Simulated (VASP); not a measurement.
# Sb on the Te site in Ge2Sb2Te5, part 3 of 3

How easily does Sb on the Te site form in Ge2Sb2Te5? The host is relaxed first, then a supercell is run with and without the defect. The start is a computed cell from the Materials Project.

VASP 6.6.1, plane waves and PAW; the level of theory is named at each step.

So far. Step 9 (Relax the defect, with spin): The start already met the threshold, so nothing moved, which says little where the restoring forces are soft. Step 9 (Relax the defect, with spin): The 3 first neighbours (Sb) lie 2.98 Å from the site in the perfect crystal and 2.94 Å on average from the atom on it after the relaxation (-1.3 %).

## 10. Relaxing the defect, charge -1

This step: r2SCAN; plane waves and PAW (Sb, Te, Ge) (VASP 6.6.1).

This cell carries charge -1, set by NELECT and balanced by a uniform background.

File INCAR:

```
SYSTEM = Ge8Sb9Te19
PREC = Normal
ENCUT = 300
EDIFF = 1E-05
NELM = 120
ISMEAR = 0
SIGMA = 0.05
LREAL = Auto
ALGO = Normal
METAGGA = R2SCAN
LASPH = .TRUE.
NELECT = 192
NBANDS = 124
LORBIT = 11
LWAVE = True
LCHARG = .FALSE.
NCORE = 4
IBRION = 2
NSW = 50
ISIF = 2
EDIFFG = -0.03
POTIM = 0.4
MAXMIX = 40
ISYM = 0
```

File POSCAR:

```
Ge8Sb9Te19
1.0
    8.5526839196      0.0000000000      0.0000000000
   -4.2763419598      7.4068415448      0.0000000000
    0.0000000000      0.0000000000     17.4155252126
Sb Te Ge
9 19 8
Direct
    0.3329378200      0.1645493700      0.4062903700
    0.0018747900      0.9992031800      0.3110203200
    0.0000000000      0.5000000000      0.3113282300
    0.4897047200      0.9901420500      0.3133930600
    0.5033170700      0.5061164500      0.3113128000
    0.0000000000      0.0000000000      0.6886717700
    0.0000000000      0.5000000000      0.6886717700
    0.5000000000      0.0000000000      0.6886717700
    0.5000000000      0.5000000000      0.6886717700
    0.3333333300      0.6666666700      0.4070019100
    0.8333333300      0.1666666700      0.4070019100
    0.8333333300      0.6666666700      0.4070019100
    0.1666666700      0.3333333300      0.5929980900
    0.1666666700      0.8333333300      0.5929980900
    0.6666666700      0.3333333300      0.5929980900
    0.6666666700      0.8333333300      0.5929980900
    0.1666666700      0.3333333300      0.1941118300
    0.1666666700      0.8333333300      0.1941118300
    0.6666666700      0.3333333300      0.1941118300
    0.6666666700      0.8333333300      0.1941118300
    0.3333333300      0.1666666700      0.8058881700
    0.3333333300      0.6666666700      0.8058881700
    0.8333333300      0.1666666700      0.8058881700
    0.8333333300      0.6666666700      0.8058881700
    0.0000000000      0.0000000000      0.0000000000
    0.0000000000      0.5000000000      0.0000000000
    0.5000000000      0.0000000000      0.0000000000
    0.5000000000      0.5000000000      0.0000000000
    0.3333333300      0.1666666700      0.0995643200
    0.3333333300      0.6666666700      0.0995643200
    0.8333333300      0.1666666700      0.0995643200
    0.8333333300      0.6666666700      0.0995643200
    0.1666666700      0.3333333300      0.9004356800
    0.1666666700      0.8333333300      0.9004356800
    0.6666666700      0.3333333300      0.9004356800
    0.6666666700      0.8333333300      0.9004356800
```

File KPOINTS:

```
Automatic mesh
0
Gamma
2 2 1
0 0 0
```

The projector-augmented-wave data sets are Sb, Te and Ge (PBE family, release 64).

On the command line:

```console
mpirun -np 4 vasp_std
```

Run time: 22 min. Hardware: 4 MPI ranks of AMD EPYC 9R45, shared host; peak memory 0.78 GiB; 82 min of CPU time.

Step by step (22 of 32):

| step | energy less that of the first step (eV) | largest force (eV/Å) |
| --- | --- | --- |
| 1 | 0.0000 | 0.8368 |
| 2 | -0.1000 | 0.5735 |
| 4 | -0.2578 | 0.3003 |
| 5 | -0.2789 | 0.1993 |
| 7 | -0.2938 | 0.1210 |
| 8 | -0.2980 | 0.1003 |
| 10 | -0.3047 | 0.0994 |
| 11 | -0.3093 | 0.1504 |
| 13 | -0.3180 | 0.1712 |
| 14 | -0.3261 | 0.1490 |
| 16 | -0.3486 | 0.1387 |
| 17 | -0.3682 | 0.1216 |
| 19 | -0.3717 | 0.1379 |
| 20 | -0.3791 | 0.1235 |
| 22 | -0.3852 | 0.1714 |
| 23 | -0.3977 | 0.1099 |
| 25 | -0.4112 | 0.1236 |
| 26 | -0.4113 | 0.1046 |
| 28 | -0.4155 | 0.0589 |
| 29 | -0.4169 | 0.0352 |
| 31 | -0.4182 | 0.0340 |
| 32 | -0.4183 | 0.0248 |

The atoms that moved most (Å):

| atom | dx | dy | dz | length |
| --- | --- | --- | --- | --- |
| Ge36 | -0.001 | 0.001 | -0.334 | 0.334 |
| Ge29 | 0.000 | -0.002 | -0.306 | 0.306 |
| Sb5 | -0.003 | -0.125 | 0.197 | 0.233 |
| Sb7 | -0.004 | -0.002 | -0.232 | 0.232 |
| Sb2 | 0.048 | 0.040 | 0.201 | 0.210 |
| Sb1 | -0.005 | 0.015 | 0.197 | 0.198 |
| Sb4 | -0.020 | 0.109 | 0.162 | 0.196 |
| Ge32 | -0.007 | 0.000 | 0.177 | 0.177 |

The relaxed structure:

```cif
data_structure
_symmetry_space_group_name_H-M 'P 1'
_symmetry_Int_Tables_number 1
_cell_length_a 8.5527
_cell_length_b 8.5527
_cell_length_c 17.4155
_cell_angle_alpha 90.000
_cell_angle_beta 90.000
_cell_angle_gamma 120.000
_cell_volume 1103.25
loop_
_atom_site_label
_atom_site_type_symbol
_atom_site_fract_x
_atom_site_fract_y
_atom_site_fract_z
_atom_site_occupancy
Sb1 Sb 0.33340 0.16660 0.41761 1
Sb2 Sb 0.01021 0.00461 0.32254 1
Sb3 Sb 0.99994 0.49951 0.30383 1
Sb4 Sb 0.49474 0.00491 0.32269 1
Sb5 Sb 0.49460 0.48927 0.32260 1
Sb6 Sb 0.99952 0.99997 0.69124 1
Sb7 Sb 0.99941 0.49972 0.67537 1
Sb8 Sb 0.50012 0.00001 0.69133 1
Sb9 Sb 0.49998 0.50048 0.69174 1
Te10 Te 0.32499 0.66216 0.40884 1
Te11 Te 0.83754 0.17506 0.40895 1
Te12 Te 0.83733 0.66213 0.40892 1
Te13 Te 0.16992 0.33024 0.58970 1
Te14 Te 0.16981 0.84006 0.58950 1
Te15 Te 0.65972 0.33013 0.58966 1
Te16 Te 0.66661 0.83463 0.59109 1
Te17 Te 0.16660 0.33245 0.19402 1
Te18 Te 0.16673 0.83325 0.19394 1
Te19 Te 0.66583 0.33247 0.19398 1
Te20 Te 0.66636 0.83261 0.18957 1
Te21 Te 0.33330 0.16737 0.80118 1
Te22 Te 0.33274 0.66668 0.80143 1
Te23 Te 0.83327 0.16724 0.80137 1
Te24 Te 0.83387 0.66686 0.80140 1
Te25 Te 0.00488 0.00244 0.99675 1
Te26 Te 0.99996 0.50004 0.99391 1
Te27 Te 0.49759 0.00240 0.99669 1
Te28 Te 0.49741 0.49497 0.99676 1
Ge29 Ge 0.33320 0.16636 0.08201 1
Ge30 Ge 0.33448 0.66640 0.10941 1
Ge31 Ge 0.83198 0.16386 0.10948 1
Ge32 Ge 0.83251 0.66671 0.10975 1
Ge33 Ge 0.16699 0.33261 0.90756 1
Ge34 Ge 0.16655 0.83317 0.90764 1
Ge35 Ge 0.66584 0.33253 0.90730 1
Ge36 Ge 0.66656 0.83342 0.88128 1
```

The run ended after 32 ionic steps, 0.418 eV below its first step, once the forces on the free atoms met EDIFFG = -0.03.

Atoms far from the defect moved by 0.14 Å (root mean square), as when the host itself distorts or a large defect strains so small a cell. In the first case part of the gain is the host's and not the defect's.

The 3 first neighbours (Sb) lie 2.98 Å from the site in the perfect crystal and 2.91 Å on average from the atom on it after the relaxation (-2.3 %).

## 11. The series together

Times are for 4 MPI ranks of AMD EPYC 9R45, shared host. Results by setting:

| no. | charge | electrons | time | memory (GiB) |
| --- | --- | --- | --- | --- |
| 1 | -1 | 192 | 22 min | 0.78 |
| 2 | 0 | 191 | 29 min | 0.99 |
| 3 | 1 | 190 | 25 min | 0.77 |

## 12. Putting the energies together

This step: point defect, r2SCAN; plane waves and PAW (VASP 6.6.1).

Derived from the runs above.

Numbers from this step:

```
formation energy of the neutral defect    : 0.2559 eV
gap of the perfect supercell, on its mesh : 0.5472 eV
dielectric constant in the correction     : 59.65
```

Formation energies (Te from its element, Sb from its element), with the Fermi level at the valence top and at the conduction bottom (gap 0.55 eV):

| charge | at valence top (eV) | at conduction bottom (eV) | correction included (eV) |
| --- | --- | --- | --- |
| 0 | 0.26 | 0.26 | 0.00 |
| +1 | 0.45 | 1.00 | 0.02 |
| −1 | 0.28 | -0.27 | 0.02 |

```csv
Fermi level (eV),lowest formation energy (eV)
0.00,0.26
0.05,0.23
0.10,0.18
0.15,0.13
0.20,0.08
0.25,0.03
0.30,-0.02
0.35,-0.07
0.40,-0.12
0.45,-0.17
0.50,-0.22
0.55,-0.27
```

The formation energy is the energy of the relaxed defect cell less that of the perfect cell, with each removed atom booked to its reference and each added atom taken from it. For charge q, q times the Fermi level (the perfect cell's valence-band top plus E_F) and an image-charge term are added.

References, in eV an atom: Sb -25.696 (crystal R-3m) and Te -25.412 (crystal P3_121). They were run at the supercell's cutoff and functional, without U, and count both elements from their own phases.

By charge state:

| charge | formation energy, Fermi level at the valence-band top (eV) | of which image charge (eV) | shift of the far core potentials (eV) | moment (μB) | largest move from the displaced start (Å) |
| --- | --- | --- | --- | --- | --- |
| -1 | 0.279 | 0.017 | 0.048 | no spin | 0.33 |
| 0 | 0.256 | 0.000 | 0.034 | 0.01 | 0.35 |
| +1 | 0.451 | 0.017 | 0.008 | 0.01 | 0.39 |

The image-charge term is the point-charge Madelung energy over a dielectric constant of 59.65 (electrons and ions), scaled by 1 − (1 − 1/ε)/3. The potential shift aligns the single-particle levels and is not added to the energies; levels within 0.4 eV of an edge, or in cells whose shift exceeds 0.2 eV, are left out, since at this cell size they may be band states; some may be the defect's own. For a gap this small the dielectric constant converges slowly with the mesh and is likely too large, which makes the image terms too small.

Levels between neighbouring charges run, above the valence-band top: (0/-1) at 0.02 eV and (+1/0) at -0.19 eV. The gap of the perfect cell on its mesh is 0.55 eV; a level outside it means that one of its two charges is never the lower one for a Fermi level in the gap.

## 13. Results

```yaml
formation_energy_at_charge_minus_1: 0.279 eV
formation_energy_at_charge_0: 0.256 eV
formation_energy_at_charge_plus_1: 0.451 eV
gap_of_the_perfect_supercell_on_its_mesh: 0.547 eV
```

**Reading.** Atoms far from the defect moved by 0.15 Å (root mean square), as when the host itself distorts or a large defect strains so small a cell. The perfect cell kept its symmetry; if the host distorts, the energies below are too low by its gain. Sb on the Te site costs 0.28 eV at charge -1, 0.26 eV at charge 0 and 0.45 eV at charge +1 with the Fermi level at the valence-band top, with every exchanged atom at the energy of its element. At charge 0: The 3 first neighbours (Sb) lie 2.98 Å from the site in the perfect crystal and 2.93 Å on average from the atom on it after the relaxation (-1.6 %). At charge +1: The 3 first neighbours (Sb) lie 2.98 Å from the site in the perfect crystal and 2.94 Å on average from the atom on it after the relaxation (-1.3 %). At charge -1: The 3 first neighbours (Sb) lie 2.98 Å from the site in the perfect crystal and 2.91 Å on average from the atom on it after the relaxation (-2.3 %). The crystal is layered and no dispersion term is used, so the spacing and binding between its layers, and what hangs on them, are unreliable. With the Fermi level at the valence-band top the lowest of the charge states run is 0, and at the conduction-band bottom -1. Semilocal functionals make the gap too small, so transition levels near the band edges are uncertain. At charge 0 the unpaired carrier holds well under 1 μB and is spread over several levels, so that state is not a localised one at this level and the charge correction does not strictly apply between it and its neighbours. Where a line falls below zero the defect would form of itself and pin the Fermi level, or these elemental references lie outside the host's range of stability. The supercell of 36 atoms is small, so interactions between images remain.

[Lines on the potential files, build, host, timing and source positions are cut from VASP's logs without a mark.]

[Logs are printed without paths, hosts, clocks, repeated set-up lines and the standing remarks that a program may print on its own settings, such as how far it seeks lower states.]

[Hosts, paths, dates, database ids (printed as entryN), source tags and the programs' standing remarks are cut or masked in the printed files.]

[In band tables of VASP the shares of atoms and orbitals are scaled to a sum of 1 inside the atoms' spheres.]

[Runs that stopped without an error message from VASP are left out.]
